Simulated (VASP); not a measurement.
# NaAg3 (Pm-3m) in VASP: single point with r2SCAN

Aim: the single point of NaAg3 with r2SCAN.

Everything below comes from runs of VASP 6.6.1. Logs are shortened: lines on timing, memory, paths and dates and some standing lists are left out, and cuts for length are marked.

## 1. The structure

Symmetry: Pm-3m, No. 221, cubic system. The conventional cell has a = 4.244 Å, b = 4.244 Å, c = 4.244 Å, α = 90.00°, β = 90.00°, γ = 90.00°. Around Na (site symmetry m-3m) lie 12 Ag at 3.00 Å. Around Ag (site symmetry 4/mmm) lie 4 Na at 3.00 Å and 8 Ag at 3.00 Å.

The cell comes from a database or a generator and needn't be the stable form of this composition.

## 2. Single point, r2SCAN

File POSCAR:

```
NaAg3
1.0
    4.2441940000      0.0000000000      0.0000000000
    0.0000000000      4.2441940000      0.0000000000
    0.0000000000      0.0000000000      4.2441940000
Na Ag
1 3
Direct
    0.0000000000      0.0000000000      0.0000000000
    0.0000000000      0.5000000000      0.5000000000
    0.5000000000      0.0000000000      0.5000000000
    0.5000000000      0.5000000000      0.0000000000
```

File INCAR.step1:

```
PREC = Accurate ; ENCUT = 520
ISMEAR = 1 ; SIGMA = 0.1
LREAL = False ; LASPH = True
NELM = 100 ; NBANDS = 28
GGA = PE ; ALGO = Normal
EDIFF = 1E-4 ; LWAVE = True
LCHARG = False
```

File INCAR.step2:

```
PREC = Accurate ; ENCUT = 520
EDIFF = 1E-6 ; ISMEAR = 1
SIGMA = 0.1 ; LREAL = False
LASPH = True ; NELM = 100
ALGO = Normal ; ISIF = 2
LWAVE = False ; LCHARG = False
METAGGA = R2SCAN ; LMIXTAU = True
NBANDS = 28 ; ISTART = 1
```

File KPOINTS:

```
regular mesh
0
Gamma
  6 6 6
```

Potentials or basis: VASP PAW PBE potentials, release 64 (Na_pv, Ag).

Launch:

```bash
$ cat potpaw_PBE.64/Na_pv/POTCAR potpaw_PBE.64/Ag/POTCAR > POTCAR
$ cp INCAR.step1 INCAR
$ mpirun -np 1 vasp_std > vasp.out
$ cp INCAR.step2 INCAR
$ mpirun -np 1 vasp_std > vasp.out
```

OUTCAR:

```text
PREC = Accurate
   ENCUT = 520
   EDIFF = 1E-6
   ISMEAR = 1
   LREAL = False
   LASPH = True
   NELM = 100
   ISIF = 2
   METAGGA = R2SCAN
   ISTART = 1

 ion  position               nearest neighbor table
   1  0.000  0.000  0.000-   2 3.00   3 3.00   4 3.00   2 3.00   3 3.00   2 3.00   4 3.00   2 3.00
                             3 3.00   4 3.00   3 3.00   4 3.00
   2  0.000  0.500  0.500-   1 3.00   3 3.00   4 3.00   1 3.00   4 3.00   1 3.00   3 3.00   1 3.00
                             3 3.00   4 3.00   4 3.00   3 3.00
   3  0.500  0.000  0.500-   1 3.00   2 3.00   4 3.00   1 3.00   4 3.00   2 3.00   4 3.00   4 3.00
                             1 3.00   2 3.00   1 3.00   2 3.00
   4  0.500  0.500  0.000-   1 3.00   2 3.00   3 3.00   2 3.00   3 3.00   1 3.00   3 3.00   3 3.00
                             1 3.00   2 3.00   2 3.00   1 3.00

  LATTYP: Found a simple cubic cell.
 ALAT       =     4.2441940000

  Lattice vectors:

 A1 = (   4.2441940000,   0.0000000000,   0.0000000000)
 A2 = (   0.0000000000,   4.2441940000,   0.0000000000)
 A3 = (   0.0000000000,   0.0000000000,   4.2441940000)

Analysis of symmetry for initial positions (statically):
=====================================================================
 Subroutine PRICEL returns:
 Original cell was already a primitive cell.

 Routine SETGRP: Setting up the symmetry group for a
 simple cubic supercell.

 Subroutine GETGRP returns: Found 48 space group operations
 (whereof 48 operations were pure point group operations)
 out of a pool of 48 trial point group operations.

The static configuration has the point symmetry O_h .

Analysis of symmetry for dynamics (positions and initial velocities):
=====================================================================
 Subroutine PRICEL returns:
 Original cell was already a primitive cell.

 Routine SETGRP: Setting up the symmetry group for a
 simple cubic supercell.

 Subroutine GETGRP returns: Found 48 space group operations
 (whereof 48 operations were pure point group operations)
 out of a pool of 48 trial point group operations.

The dynamic configuration has the point symmetry O_h .

 Subroutine INISYM returns: Found 48 space group operations
 (whereof 48 operations are pure point group operations),
 and found     1 'primitive' translations
[... 90 lines left out ...]
   LSORBIT =      F    spin-orbit coupling
   LASPH  =      T    aspherical Exc in radial PAW
   ENCUT  =  520.0 eV  38.22 Ry    6.18 a.u.   7.89  7.89  7.89*2*pi/ulx,y,z
   NELM   =    100;   NELMIN=  2; NELMDL=  0     # of ELM steps
   EDIFF  = 0.1E-05   stopping-criterion for ELM
   LREAL  =      F    real-space projection
   EDIFFG = 0.1E-04   stopping-criterion for IOM
   NSW    =      0    number of steps for IOM
   IBRION =     -1    ionic relax: 0-MD 1-quasi-New 2-CG
   NFREE  =      0    steps in history (QN), initial steepest desc. (CG)
   ISIF   =      2    stress and relaxation
   ISYM   =      2    0-nonsym 1-usesym 2-fastsym
   POTIM  = 0.5000    time-step for ionic-motion
   TEBEG  =    0.0;   TEEND  =   0.0 temperature during run
   PSTRESS=    0.0 pullay stress
   NELECT =      40.0000    total number of electrons
   NUPDOWN=      -1.0000    fix difference up-down
   EMIN   =  10.00;   EMAX   =-10.00  energy-range for DOS
   EFERMI =   0.00;   METHOD = LEGACY
   ISMEAR =     1;   SIGMA  =   0.10  broadening in eV -4-tet -1-fermi 0-gaus
   EFERMI_NEDOS =   21; number of points for ismear=-14 and -15
   IALGO  =     38    algorithm
   IMIX   =      4    mixing-type and parameters
     AMIX     =   0.40;   BMIX     =  1.00
     AMIX_MAG =   1.60;   BMIX_MAG =  1.00
  volume/ion in A,a.u.               =      19.11       128.98
  Fermi-wavevector in a.u.,A,eV,Ry     =   1.319166  2.492863 23.676860  1.740200
  Thomas-Fermi vector in A             =   2.449084
   LORBIT       =      0    0 simple, 1 ext, 2 COOP (PROOUT), +10 PAW based schemes
   METAGGA = R2SCAN    functional components
   LHFCALC =     F    Hartree Fock is set to
   AEXX    =    0.0000 exact exchange contribution
   IVDW    =     0    specifies the selected vdW correction
   LEPSILON=     F    determine dielectric tensor
   LRPA    =     F    only Hartree local field effects (RPA)
 non-spin polarized calculation
 Methfessel and Paxton  Order N= 1 SIGMA  =   0.10
  energy-cutoff  :      520.00
  volume of cell :       76.45
 maximum number of plane-waves:      2103
 NGX is ok and might be reduce to    32
   NGX = 15   NGY = 15   NGZ = 15

 number of electron      39.9999985 magnetization

 Free energy of the ion-electron system (eV)
  ---------------------------------------------------
  ext. energy  EPLUGINS =         0.00000000
  ---------------------------------------------------
  free energy    TOTEN  =       -67.50206837 eV

  energy without entropy =      -67.49829606  energy(sigma->0) =      -67.50081093

 E-fermi :   5.7766     XC(G=0): -11.4239

 val. band max:        5.7126231729   @ k =   0.5000   0.5000   0.0000
 cond. band min:       5.7788061632   @ k =   0.3333   0.3333   0.1667
 fundamental gap:      0.0661829903
 Fermi energy:         5.7766261987

 k-point     1 :       0.0000    0.0000    0.0000
  band No.  band energies     occupation
      1     -19.0740      2.00000
      2     -19.0740      2.00000
      3     -19.0740      2.00000
      4      -0.9180      2.00000
      5      -0.1948      2.00000
      6       0.0343      2.00000
[... 609 lines left out ...]
     27      21.6605      0.00000
     28      21.7598      0.00000

------------------------ aborting loop because EDIFF is reached ----------------------------------------

  FORCE on cell =-STRESS in cart. coord.  units (eV):
  Direction    XX          YY          ZZ          XY          YZ          ZX
  --------------------------------------------------------------------------------------
  -------------------------------------------------------------------------------------
  Total       -1.1106867     -1.1106867     -1.1106867      0.0000000      0.0000000      0.0000000
  in kB      -23.2764361    -23.2764361    -23.2764361      0.0000000      0.0000000      0.0000000
  external PRESSURE =     -23.2764361 kB  Pullay stress =       0.0000000 kB

 VOLUME and BASIS-vectors are now :
 -----------------------------------------------------------------------------
  energy-cutoff  :      520.00
  volume of cell :       76.45
      direct lattice vectors                 reciprocal lattice vectors
     4.244194000  0.000000000  0.000000000     0.235615997  0.000000000  0.000000000
     0.000000000  4.244194000  0.000000000     0.000000000  0.235615997  0.000000000
     0.000000000  0.000000000  4.244194000     0.000000000  0.000000000  0.235615997

 POSITION                                       TOTAL-FORCE (eV/Angst)
 -----------------------------------------------------------------------------------
      0.00000      0.00000      0.00000         0.000000      0.000000      0.000000
      0.00000      2.12210      2.12210         0.000000      0.000000      0.000000
      2.12210      0.00000      2.12210         0.000000      0.000000      0.000000
      2.12210      2.12210      0.00000         0.000000      0.000000      0.000000
 -----------------------------------------------------------------------------------
    total drift:                                0.000000     -0.000000     -0.000000

  FREE ENERGIE OF THE ION-ELECTRON SYSTEM (eV)
  ---------------------------------------------------
  free  energy   TOTEN  =       -67.5020683704 eV

  energy  without entropy=      -67.4982960574  energy(sigma->0) =      -67.50081093
```

It took 1.8 min on 1 thread of AMD EPYC 7R13 (Zen 3), shared host; peak memory 0.17 GiB.

What came out:

* Free energy: -67.5021 eV
* Pressure: -2.3 GPa
* Band gap on the k mesh: none (metal or under the smearing width)

Caveat: the PAW data sets were made with another functional, which shifts forces and pressure a little.
